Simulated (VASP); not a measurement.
# Ta2O5 (Pmmm) in VASP: a series of runs, part 2 of 2

VASP 6.6.1. The steps go on from the part before.

### Step 4. Single point, PBEsol (strain +0.000 along x and y, -0.050 along z)

File INCAR:

```
SYSTEM = Ta2O5
PREC = Accurate
ENCUT = 520
EDIFF = 1E-7
ISMEAR = 0
SIGMA = 0.03
LREAL = .False.
LASPH = .True.
NELM = 80
ALGO = Normal
ISIF = 2
LWAVE = .False.
LCHARG = .True.
GGA = PS
LELF = .True.
LVHAR = .True.
NBANDS = 35
```

File KPOINTS:

```
Automatic mesh
0
Gamma
  10 10 6
  0 0 0
```

File POSCAR:

```
Ta2O5
1.0
    3.6699850903      0.0000000000      0.0000000000
    0.0000000000      3.8590866944      0.0000000000
    0.0000000000      0.0000000000      6.1118082556
Ta O
2 5
Direct
    0.5000000000      0.0000000000      0.5000000000
    0.0000000000      0.0000000000      0.0000000000
    0.5000000000      0.5000000000      0.5000000000
    0.0000000000      0.0000000000      0.6792500376
    0.0000000000      0.5000000000      0.0000000000
    0.5000000000      0.0000000000      0.0000000000
    0.0000000000      0.0000000000      0.3207499624
```

Potentials or basis: VASP PAW PBE potentials, release 64 (Ta_pv, O).

The run is started by

```console
$ cat potpaw_PBE.64/Ta_pv/POTCAR potpaw_PBE.64/O/POTCAR > POTCAR
$ mpirun -np 1 vasp_std > vasp.out
```

OUTCAR:

```text
SYSTEM = Ta2O5
   PREC = Accurate
   ENCUT = 520
   EDIFF = 1E-7
   ISMEAR = 0
   LREAL = .False.
   LASPH = .True.
   NELM = 80
   ISIF = 2
   GGA = PS

 ion  position               nearest neighbor table
   1  0.500  0.000  0.500-   3 1.93   3 1.93   7 2.14   4 2.14   4 2.14   7 2.14   2 3.56   2 3.56
                             2 3.56   2 3.56
   2  0.000  0.000  0.000-   6 1.83   6 1.83   5 1.93   5 1.93   4 1.96   7 1.96   1 3.56   1 3.56
                             1 3.56   1 3.56
   3  0.500  0.500  0.500-   1 1.93   1 1.93
[... 1128 lines left out ...]
  Total        4.8402644      1.6113570     10.6048974      0.0000000      0.0000000      0.0000000
  in kB       89.5903243     29.8252289    196.2901453      0.0000000      0.0000000      0.0000000
  external PRESSURE =     105.2352328 kB  Pullay stress =       0.0000000 kB

 VOLUME and BASIS-vectors are now :
 -----------------------------------------------------------------------------
  energy-cutoff  :      520.00
  volume of cell :       86.56
      direct lattice vectors                 reciprocal lattice vectors
     3.669985090  0.000000000  0.000000000     0.272480671  0.000000000  0.000000000
     0.000000000  3.859086694  0.000000000     0.000000000  0.259128669  0.000000000
     0.000000000  0.000000000  6.111808256     0.000000000  0.000000000  0.163617698

 POSITION                                       TOTAL-FORCE (eV/Angst)
 -----------------------------------------------------------------------------------
      1.83499      0.00000      3.05590         0.000000      0.000000      0.000000
      0.00000      0.00000      0.00000         0.000000      0.000000      0.000000
      1.83499      1.92954      3.05590         0.000000      0.000000      0.000000
      0.00000      0.00000      4.15145         0.000000      0.000000     -0.690692
      0.00000      1.92954      0.00000         0.000000      0.000000      0.000000
      1.83499      0.00000      0.00000         0.000000      0.000000      0.000000
      0.00000      0.00000      1.96036        -0.000000      0.000000      0.690692
 -----------------------------------------------------------------------------------
    total drift:                                0.000000      0.000000      0.000000

  FREE ENERGIE OF THE ION-ELECTRON SYSTEM (eV)
  ---------------------------------------------------
  free  energy   TOTEN  =       -68.6076344761 eV

  energy  without entropy=      -68.6076344747  energy(sigma->0) =      -68.60763448
```

OSZICAR:

```text
N       E                     dE             d eps       ncg     rms          rms(c)
DAV:   1     0.460863468016E+03    0.46086E+03   -0.29200E+04 10080   0.149E+03
DAV:   2    -0.515717769197E+02   -0.51244E+03   -0.49594E+03 12265   0.420E+02
DAV:   3    -0.830758674158E+02   -0.31504E+02   -0.31337E+02 12091   0.107E+02
DAV:   4    -0.834509924173E+02   -0.37513E+00   -0.37464E+00 12038   0.128E+01
DAV:   5    -0.834557991928E+02   -0.48068E-02   -0.48059E-02 11920   0.140E+00    0.519E+01
DAV:   6    -0.691907660151E+02    0.14265E+02   -0.58547E+01 11692   0.487E+01    0.201E+01
DAV:   7    -0.687724289353E+02    0.41834E+00   -0.36316E+00 11826   0.116E+01    0.128E+01
DAV:   8    -0.686396764654E+02    0.13275E+00   -0.60800E-01 11716   0.578E+00    0.175E+00
DAV:   9    -0.686102180113E+02    0.29458E-01   -0.79764E-02 11399   0.194E+00    0.569E-01
DAV:  10    -0.686075705084E+02    0.26475E-02   -0.13501E-02 11844   0.676E-01    0.248E-01
DAV:  11    -0.686076911610E+02   -0.12065E-03   -0.20140E-03 11594   0.336E-01    0.967E-02
DAV:  12    -0.686076351222E+02    0.56039E-04   -0.65287E-04 11362   0.184E-01    0.693E-02
DAV:  13    -0.686076338912E+02    0.12311E-05   -0.90761E-05 10906   0.685E-02    0.126E-02
DAV:  14    -0.686076345222E+02   -0.63098E-06   -0.74384E-06 11952   0.192E-02    0.723E-03
DAV:  15    -0.686076344533E+02    0.68890E-07   -0.22991E-06 11134   0.102E-02    0.198E-03
DAV:  16    -0.686076344761E+02   -0.22837E-07   -0.19154E-07  9616   0.298E-03
   1 F= -.68607634E+02 E0= -.68607634E+02  d E =-.136881E-08
```

stdout:

```text
POSCAR found type information on POSCAR TaO
 POSCAR found :  2 types and       7 ions
 scaLAPACK will be used
 -----------------------------------------------------------------------------
|                                                                             |
|                                                                             |
|     You enforced a specific xc type in the INCAR file but a different       |
|     I HOPE YOU KNOW WHAT YOU ARE DOING!                                     |
|                                                                             |
 -----------------------------------------------------------------------------

 LDA part: xc-table for (Slater+PW92), standard interpolation
 POSCAR, INCAR and KPOINTS ok, starting setup
 FFT: planning ... GRIDC
 FFT: planning ... GRID_SOFT
 FFT: planning ... GRID
 WAVECAR not read
 entering main loop
```

Wall time 4.2 min (1 thread of AMD EPYC 9R45 (Zen 5), shared host); peak memory 0.4 GiB.

Results:

| Quantity | Value |
| --- | --- |
| Free energy | -68.6076 eV |
| Pressure | 10.5 GPa |
| Largest force | 0.691 eV/Å |
| Band gap on the k mesh | 0.20 eV (least direct gap 0.32 eV) |

Forces on the atoms (eV/Å):
```
Ta   0.000  0.000  0.000
Ta   0.000  0.000  0.000
O    0.000  0.000  0.000
O    0.000  0.000 -0.691
O    0.000  0.000  0.000
O    0.000  0.000  0.000
O    0.000  0.000  0.691
```

Levels at points of the mesh, in eV from the valence-band top:
| k point | band 22 | band 23 | band 24 | band 25 | band 26 | band 27 | band 28 | band 29 | band 30 | band 31 |
| --- | --- | --- | --- | --- | --- | --- | --- | --- | --- | --- |
| (0.00, 0.00, 0.00) | -1.95 | -1.52 | -0.83 | -0.79 | -0.69 | 0.35 | 0.76 | 1.17 | 2.20 | 2.34 |
| (0.50, 0.00, 0.00) | -2.28 | -2.14 | -1.65 | -1.20 | -1.16 | 0.20 | 0.27 | 2.50 | 3.44 | 3.79 |
| (0.00, 0.50, 0.00) | -2.65 | -2.64 | -1.72 | -1.15 | -0.77 | 0.61 | 2.26 | 3.86 | 3.91 | 5.55 |
| (0.50, 0.50, 0.00) | -2.27 | -2.07 | -1.74 | -0.82 | 0.00 | 0.32 | 3.47 | 3.47 | 4.47 | 6.17 |
| (0.00, 0.00, 0.50) | -2.32 | -2.06 | -1.36 | -0.82 | -0.70 | 0.78 | 1.38 | 1.49 | 2.30 | 3.01 |
| (0.50, 0.00, 0.50) | -2.65 | -2.43 | -1.53 | -1.22 | -1.00 | 0.30 | 0.89 | 1.47 | 3.21 | 4.33 |
| (0.00, 0.50, 0.50) | -2.71 | -2.66 | -1.81 | -1.78 | -1.40 | 1.58 | 3.05 | 3.86 | 3.93 | 5.53 |
| (0.50, 0.50, 0.50) | -3.73 | -3.35 | -2.58 | -0.91 | 0.00 | 0.98 | 3.29 | 3.52 | 4.36 | 5.67 |

Caveat: the cell differs from its parent crystal (strain +0.000 along x and y, -0.050 along z); the stress differs along the axes, from 3 to 20 GPa; the PAW data sets were made with another functional, which shifts forces and pressure a little; spin-orbit coupling is left out, which moves the levels of the heavy elements.

### Step 5. The runs side by side

| cell | gap on the mesh (eV) | pressure (GPa) | largest force (eV/Å) |
| --- | --- | --- | --- |
| a = 3.853, b = 4.052, c = 6.433 Å, 7 atoms | 0.02 | -21.2 | 0.03 |
| a = 3.486, b = 3.666, c = 6.755 Å, 7 atoms | 0.76 | 30.3 | 0.46 |
| a = 3.670, b = 3.859, c = 6.112 Å, 7 atoms | 0.20 | 10.5 | 0.69 |

Alike in all rows: task single point; level PBEsol; potentials or basis VASP PAW PBE potentials, release 64 (Ta_pv, O); no spin polarisation; k mesh 10 × 10 × 6; cutoff (eV) 520; smearing gaussian 0.03 eV.

Caveats: the PAW data sets were made with another functional, which shifts forces and pressure a little; spin-orbit coupling is left out, which moves the levels of the heavy elements; the stress differs along the axes, from -31 to -6 GPa (at least some runs); the stress differs along the axes, from -6 to 55 GPa (at least some runs); the stress differs along the axes, from 3 to 20 GPa (at least some runs).

Total energies depend on the potentials used, so only differences within one code and one set of settings carry meaning.
